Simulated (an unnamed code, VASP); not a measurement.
# Si54N73 (start site: N_i (4-fold void)): VASP beside the unnamed code, part 2 of 2

Aim: how closely do two programs agree when they are given the same cell, functional and k mesh? Of the first pair: The structure shown is the start of the unnamed-code relaxation below; VASP solves that cell, so the two are compared at the walk's first step.

VASP 6.6.1 and the unnamed code.

So far: The structure; the unnamed code: relaxation, PBEsol.

### Step 3. VASP: single point, PBEsol, start cell, pair 1

Level of this step: PBEsol, spin-polarised from a ferromagnetic start; plane waves and PAW (Si, N) (VASP).

The same cell, functional and mesh now go to VASP, with its own data sets.

Lines of VASP's logs that name or quote its potential files are left out.

The input, INCAR:

```
SYSTEM = Si54N73
PREC = Accurate
ENCUT = 520
EDIFF = 1E-06
NELM = 200
ISMEAR = 0
SIGMA = 0.01
LREAL = Auto
ALGO = Normal
GGA = PS
NELECT = 582
NBANDS = 384
ISPIN = 2
MAGMOM = -0 -0.01 0 0 -0 0 0 0 0 0 -0 0 -0 -0 0 -0 0 0 0 0 0 0 -0 0 0 0 0 0 0 0 0 -0 0 -0 0 0 0 0 0 0 -0 -0 -0 0 0 0 0 0 0 0 0 0 0 0 0 -0 0 0 0 0 0.08 0 0 -0 0.04 0 0.01 -0 0 0 0.06 0 0 0 0 -0 0 0 0 0 0 0 0 0 0 0 -0 -0 0.04 0 0.01 0 0 0 -0 0 0 0 0 0 0 0 0 0 0 0 0 0 0 0 0 0 0 0 0 0 -0 0 -0 0 0 0 0 0 0 0 1.14
LORBIT = 11
LWAVE = .FALSE.
LCHARG = .FALSE.
ISIF = 2
ISYM = 0
NUPDOWN = 2
LASPH = .TRUE.
GGA_COMPAT = .FALSE.
NCORE = 4
```

The input, POSCAR:

```
Si54N73
1.0
   11.4366858822      6.6029736727      0.0000000000
  -11.4366858822      6.6029736727      0.0000000000
    0.0000000000      0.0000000000      8.7307673276
Si N
54 73
Direct
    0.0224084873      0.8051940855      0.2503893321
    0.3543405935      0.4709081913      0.2527159317
[... 2 atom lines left out ...]
    0.5427372764      0.6846180640      0.0866751995
[... 1 atom line left out ...]
    0.1360315199      0.4503473136      0.0849096044
[... 2 atom lines left out ...]
    0.1962437726      0.2149002262      0.2543179673
    0.5243536568      0.8753308578      0.2510804512
[... 1 atom line left out ...]
    0.1236844197      0.6477743582      0.2465823357
[... 2 atom lines left out ...]
    0.3117976885      0.8584971488      0.0783458056
[... 3 atom lines left out ...]
    0.3485638781      0.4707445530      0.5844482860
[... 2 atom lines left out ...]
    0.5464397831      0.6868656037      0.4110204596
[... 1 atom line left out ...]
    0.1400505010      0.4500227286      0.4169224609
[... 3 atom lines left out ...]
    0.5242564738      0.8765894872      0.5794876682
[... 1 atom line left out ...]
    0.1194179688      0.6495042247      0.5869313438
[... 2 atom lines left out ...]
    0.3102049485      0.8567915265      0.4144249714
[... 3 atom lines left out ...]
    0.3560912182      0.4753976339      0.9203957337
[... 2 atom lines left out ...]
    0.5461578770      0.6885894360      0.7543210984
[... 1 atom line left out ...]
    0.1363481050      0.4525377807      0.7467597927
[... 3 atom lines left out ...]
    0.5278592664      0.8764881473      0.9163973451
[... 1 atom line left out ...]
    0.1162063426      0.6458495506      0.9154771511
[... 5 atom lines left out ...]
    0.0034734452      0.6706019367      0.2489820102
    0.3343523877      0.3373304358      0.2482149528
    0.6654722696      0.9980206076      0.2550968221
    0.0026869507      0.3374184489      0.0815414010
[... 1 atom line left out ...]
    0.6696476166      0.6654179822      0.0839528729
    0.2154734094      0.4566424009      0.2548975269
[... 3 atom lines left out ...]
    0.4237797868      0.5477506657      0.0889032969
[... 1 atom line left out ...]
    0.1207216218      0.5735542041      0.0792962375
[... 3 atom lines left out ...]
    0.5476134919      0.7583523392      0.2515304689
[... 2 atom lines left out ...]
    0.4554922496      0.8794305347      0.0789997000
[... 1 atom line left out ...]
    0.2471512287      0.7883034526      0.2479748822
    0.5775925462      0.4527882091      0.2447044939
[... 4 atom lines left out ...]
    0.0002378294      0.3359940125      0.4124336229
[... 1 atom line left out ...]
    0.6652641778      0.6625854298      0.4184787961
    0.2165599456      0.4583803496      0.5793221615
[... 3 atom lines left out ...]
    0.4222285443      0.5478392339      0.4214377571
[... 1 atom line left out ...]
    0.1256016494      0.5790950874      0.4208904970
[... 3 atom lines left out ...]
    0.5402616198      0.7557656588      0.5871693527
[... 2 atom lines left out ...]
    0.4498056111      0.8772837329      0.4180854744
[... 1 atom line left out ...]
    0.2406729233      0.7884783859      0.5827172812
[... 3 atom lines left out ...]
    0.3368113971      0.3332612428      0.9187962179
[... 4 atom lines left out ...]
    0.2115963500      0.4538383796      0.9122244015
[... 3 atom lines left out ...]
    0.4231523027      0.5498752026      0.7527379614
[... 5 atom lines left out ...]
    0.5432323805      0.7589769612      0.9213508616
[... 2 atom lines left out ...]
    0.4540570825      0.8760846742      0.7446534487
[... 1 atom line left out ...]
    0.2396550958      0.7871834676      0.9163751249
[... 2 atom lines left out ...]
    0.3537650381      0.6414189995      0.2232504804
```

The input, KPOINTS:

```
Points of the shifted mesh
1
Reciprocal
 0.2500000000  0.2500000000  0.2500000000 1
```

Potentials, in the order of the species: Si and N (PBE family, release 64).

On the command line:

```console
mpirun -np 16 vasp_std
```

Numbers of over 12 decimals in the logs are rounded to 6 here.

The program printed:

```text
[banner, memory and clock lines left out]
running   16 mpi-ranks, on    1 nodes
[...]
|                                                                             |
|               ----> ADVICE to this user running VASP <----                  |
|                                                                             |
|     You enforced a specific xc type in the INCAR file but a different       |
|     [... a line on the potential file left out ...]
|     I HOPE YOU KNOW WHAT YOU ARE DOING!                                     |
|                                                                             |

 LDA part: xc-table for (Slater+PW92), standard interpolation
 POSCAR, INCAR and KPOINTS ok, starting setup
[...]
entering main loop
       N       E                     dE             d eps       ncg     rms          rms(c)
DAV:   1     0.274785834303E+04    0.27479E+04   -0.28893E+05  1552   0.141E+03
DAV:   2    -0.947094383887E+03   -0.36950E+04   -0.35517E+04  1888   0.302E+02
DAV:   3    -0.121021178305E+04   -0.26312E+03   -0.26080E+03  1856   0.822E+01
DAV:   4    -0.121625236532E+04   -0.60406E+01   -0.60142E+01  1952   0.126E+01
DAV:   5    -0.121639729312E+04   -0.14493E+00   -0.14467E+00  1896   0.193E+00BRMIX: very serious problems
 the old and the new charge density differ
 old charge density:   581.00000 new  582.00000
    0.875E+01
DAV:   6    -0.107490386816E+04    0.14149E+03   -0.52906E+02  1776   0.313E+01    0.400E+01
DAV:   7    -0.107279127562E+04    0.21126E+01   -0.26863E+01  1896   0.753E+00    0.185E+01
DAV:   8    -0.107187705227E+04    0.91422E+00   -0.20113E+00  1832   0.247E+00    0.667E+00
DAV:   9    -0.107173286839E+04    0.14418E+00   -0.38131E-01  1888   0.117E+00    0.144E+00
[...]
DAV:  18    -0.107177135846E+04   -0.39519E-05   -0.32678E-06  1304   0.293E-03    0.419E-03
DAV:  19    -0.107177136073E+04   -0.22735E-05   -0.31123E-06  1528   0.248E-03    0.230E-03
DAV:  20    -0.107177136102E+04   -0.28536E-06   -0.52441E-07  1264   0.114E-03
   1 F= -.10717714E+04 E0= -.10717714E+04  d E =-.349234E-37  mag=     2.0000
```

From OUTCAR (step 3):

```text
 magnetization (x)
# of ion       s       p       d       tot
------------------------------------------
    1       -0.000  -0.000   0.000  -0.000
    2       -0.000  -0.004   0.000  -0.005
    3        0.000   0.000   0.000   0.000
    4        0.000  -0.000   0.000   0.000
    5        0.000  -0.002   0.000  -0.002
    6        0.000  -0.000   0.000  -0.000
[...]
125        0.000   0.002   0.000   0.002
  126        0.000   0.000   0.000   0.000
  127        0.026   1.078   0.000   1.104
--------------------------------------------------
tot          0.058   1.271   0.000   1.329
```

The cell is charged against a uniform background.

The run ends at a pressure of 3.04 GPa, with forces up to 6.0 eV/Å.

### Step 4. Differences

Known differences besides the potentials themselves: VASP starts from the moments at which the unnamed code ended; fixed occupations in the unnamed code, narrow Gaussian smearing in VASP; the cutoff is 420 eV in the unnamed code and 520 eV in VASP (PREC = Accurate, projectors in real space); the unnamed code makes its cores anew for this functional, VASP keeps those of its PBE data sets. Total energies have different zeros and are not compared.

Forces on 10 of the 127 atoms, those with the largest forces and the largest differences (eV/Å; atoms numbered as in POSCAR):

```csv
atom,"unnamed code x, y, z","VASP x, y, z"
Si2,"-5.145, 3.043, 0.807","-5.154, 3.047, 0.805"
Si7,"1.389, 3.290, -0.024","1.396, 3.319, -0.023"
Si30,"1.966, 1.312, -1.924","1.979, 1.320, -1.942"
Si37,"-0.988, -0.134, 2.268","-0.994, -0.146, 2.297"
Si39,"0.621, -2.988, -0.414","0.625, -3.010, -0.409"
N58,"-0.227, -3.783, 0.043","-0.227, -3.812, 0.042"
N61,"0.046, -2.912, -1.223","0.054, -2.914, -1.240"
N75,"2.362, 1.980, 0.517","2.369, 1.987, 0.516"
N112,"-0.279, 2.336, -1.610","-0.282, 2.360, -1.634"
N125,"-0.041, -1.227, 0.507","-0.041, -1.253, 0.530"
```

The forces differ by 10 meV/Å r.m.s., which is 0.9 % of the r.m.s. force of 1.152 eV/Å (both taken over all components). Moments aren't recorded for both runs of this pair, so they may hold unlike magnetic states. The cell carries a charge of -1 e against a uniform background, so its pressure also hangs on how the neutralising background is counted, and in a defect's cell a gap may be the spacing between its levels.

### Step 5. The unnamed code: relaxation, PBEsol

This run makes the geometry at which the two programs are then compared.

The structure compared here is the end of the unnamed-code relaxation.

This is the run of step 2 again, met here at its other cell.

### Step 6. VASP: single point, PBEsol, relaxed atoms in a fixed cell, pair 2

The same cell, functional and mesh now go to VASP, with its own data sets.

INCAR is that of step 3.

The input, POSCAR:

```
Si54N73
1.0
   11.4366858800      6.6029736700      0.0000000000
  -11.4366858800      6.6029736700      0.0000000000
    0.0000000000      0.0000000000      8.7307673300
Si N
54 73
Direct
    0.0216414160      0.8064001356      0.2496357259
    0.3517133361      0.4973865246      0.2496208484
[... 2 atom lines left out ...]
    0.5492893077      0.6864085369      0.0809726795
[... 1 atom line left out ...]
    0.1356604661      0.4494705519      0.0828590079
[... 2 atom lines left out ...]
    0.1973931955      0.2222285727      0.2496359567
    0.5246521210      0.8755721325      0.2496412705
[... 1 atom line left out ...]
    0.1236933769      0.6469109854      0.2496124491
[... 2 atom lines left out ...]
    0.3136490334      0.8608358474      0.0835481826
[... 3 atom lines left out ...]
    0.3533130419      0.4724345592      0.5830362312
[... 2 atom lines left out ...]
    0.5492935248      0.6864119707      0.4182857203
[... 1 atom line left out ...]
    0.1356623758      0.4494762013      0.4163445614
[... 3 atom lines left out ...]
    0.5264597984      0.8792205719      0.5827495542
[... 1 atom line left out ...]
    0.1206994302      0.6466438920      0.5824904190
[... 2 atom lines left out ...]
    0.3136415199      0.8608298743      0.4156695515
[... 3 atom lines left out ...]
    0.3532984691      0.4724184190      0.9162134077
[... 2 atom lines left out ...]
    0.5459520967      0.6856466717      0.7496251228
[... 1 atom line left out ...]
    0.1404913647      0.4533743215      0.7495961914
[... 3 atom lines left out ...]
    0.5264640369      0.8792197408      0.9165288267
[... 1 atom line left out ...]
    0.1206967443      0.6466443514      0.9167387297
[... 5 atom lines left out ...]
    0.0018863136      0.6663604680      0.2496524004
    0.3347302442      0.3442934043      0.2496543513
    0.6646553312      0.9984544388      0.2496568045
    0.9954808102      0.3304255044      0.0794550224
[... 1 atom line left out ...]
    0.6697068864      0.6672395726      0.0814914541
    0.1956014845      0.4317257705      0.2495961759
[... 3 atom lines left out ...]
    0.4315265708      0.5451695013      0.0754470964
[... 1 atom line left out ...]
    0.1207950220      0.5737688634      0.0823308183
[... 3 atom lines left out ...]
    0.5548290197      0.7607501170      0.2496297481
[... 2 atom lines left out ...]
    0.4529504826      0.8767237446      0.0829388152
[... 1 atom line left out ...]
    0.2400655123      0.7901874151      0.2496036482
    0.5790724106      0.4532332675      0.2496218518
[... 4 atom lines left out ...]
    0.9954820926      0.3304229461      0.4197433652
[... 1 atom line left out ...]
    0.6697153882      0.6672466209      0.4177235531
    0.2129231846      0.4553657075      0.5819216504
[... 3 atom lines left out ...]
    0.4315475354      0.5451814553      0.4238124539
[... 1 atom line left out ...]
    0.1208005004      0.5737696787      0.4168939095
[... 3 atom lines left out ...]
    0.5457208580      0.7584057352      0.5836272226
[... 2 atom lines left out ...]
    0.4529378356      0.8767060764      0.4163269674
[... 1 atom line left out ...]
    0.2430896509      0.7864272007      0.5825348488
[... 3 atom lines left out ...]
    0.3323753614      0.3322551931      0.9142750711
[... 4 atom lines left out ...]
    0.2129138289      0.4553598507      0.9172868138
[... 3 atom lines left out ...]
    0.4227945258      0.5466997732      0.7496368558
[... 1 atom line left out ...]
    0.1235591979      0.5762177561      0.7496131994
[... 3 atom lines left out ...]
    0.5457218806      0.7584021687      0.9156388907
[... 4 atom lines left out ...]
    0.2430902306      0.7864283942      0.9166869827
[... 2 atom lines left out ...]
    0.3398823002      0.6315197889      0.2496724905
```

KPOINTS is that of step 3.

On the command line:

```console
mpirun -np 16 vasp_std
```

The program printed:

```text
[banner, memory and clock lines left out]
running   16 mpi-ranks, on    1 nodes
[...]
[... a notice as in an earlier step ...]

 LDA part: xc-table for (Slater+PW92), standard interpolation
 POSCAR, INCAR and KPOINTS ok, starting setup
[...]
entering main loop
       N       E                     dE             d eps       ncg     rms          rms(c)
DAV:   1     0.273994584947E+04    0.27399E+04   -0.28884E+05  1552   0.141E+03
DAV:   2    -0.952626479517E+03   -0.36926E+04   -0.35499E+04  1888   0.302E+02
DAV:   3    -0.121458383541E+04   -0.26196E+03   -0.25972E+03  1856   0.820E+01
DAV:   4    -0.122050625999E+04   -0.59224E+01   -0.58995E+01  1960   0.126E+01
DAV:   5    -0.122063866941E+04   -0.13241E+00   -0.13221E+00  1872   0.187E+00BRMIX: very serious problems
 the old and the new charge density differ
 old charge density:   581.00000 new  582.00000
    0.869E+01
DAV:   6    -0.108138989736E+04    0.13925E+03   -0.52538E+02  1800   0.311E+01    0.395E+01
DAV:   7    -0.107930586460E+04    0.20840E+01   -0.26207E+01  1928   0.733E+00    0.184E+01
DAV:   8    -0.107838689861E+04    0.91897E+00   -0.18438E+00  1800   0.237E+00    0.646E+00
DAV:   9    -0.107826114003E+04    0.12576E+00   -0.34760E-01  1880   0.112E+00    0.160E+00
[...]
DAV:  17    -0.107830733099E+04   -0.17376E-04   -0.14804E-05  1784   0.593E-03    0.417E-03
DAV:  18    -0.107830733407E+04   -0.30764E-05   -0.38910E-06  1424   0.319E-03    0.307E-03
DAV:  19    -0.107830733424E+04   -0.17048E-06   -0.58034E-07  1256   0.133E-03
   1 F= -.10783073E+04 E0= -.10783073E+04  d E =-.103031E-16  mag=     2.0000
```

Parts of OUTCAR (step 6):

```text
 magnetization (x)
# of ion       s       p       d       tot
------------------------------------------
    1       -0.000  -0.000   0.000  -0.000
    2       -0.006  -0.012   0.000  -0.018
    3        0.000   0.000   0.000   0.000
    4        0.000   0.000   0.000   0.000
    5        0.000  -0.001   0.000  -0.001
    6        0.000   0.000   0.000   0.000
[...]
125        0.000   0.002   0.000   0.002
  126        0.000   0.000   0.000   0.000
  127        0.028   1.068   0.000   1.095
--------------------------------------------------
tot          0.035   1.322   0.000   1.357
```

The run ends at a pressure of 1.75 GPa, with forces up to 0.056 eV/Å.

### Step 7. Differences

What differs besides the data sets and the points named for the pairs above, as far as they apply: site moments are counted in spheres of each program's own size. Total energies have different zeros and are not compared.

The two programs side by side:

```csv
quantity,unnamed code,VASP,difference
"total moment, fixed by the input (μB)",2.00,2.00,0.00
moment on N127 (μB),1.14,1.09,+0.04
moment on N61 (μB),0.08,0.08,0.00
moment on N71 (μB),0.06,0.06,0.00
```

The largest component of a force difference here is 49 meV/Å. The cell carries a charge of -1 e against a uniform background, so its pressure also hangs on how the neutralising background is counted, and in a defect's cell a gap may be the spacing between its levels.

### Step 8. What came out

- r.m.s. force difference (single point, PBEsol, start cell, pair 1): 0.89 % of the r.m.s. force
- difference in moment on N127 (single point, PBEsol, relaxed atoms in a fixed cell, pair 2): 0.040 μB

What this shows: The r.m.s. force difference is 0.89 % of the r.m.s. force (single point, PBEsol, start cell, pair 1), within the 3 % picked in this series as the mark of a large difference. How closely two codes agree says nothing of how well the functional describes the real material.

[Lines on the potential files, build, host, timing and source positions are cut from VASP's logs without a mark.]

[Logs are printed without paths, hosts, clocks, repeated set-up lines and the standing remarks that a program may print on its own settings, such as how far it seeks lower states.]

[Hosts, paths, dates, database ids (printed as entryN), source tags and the programs' standing remarks are cut or masked in the printed files.]

[VASP runs that did not converge can be left out without a line of their own.]
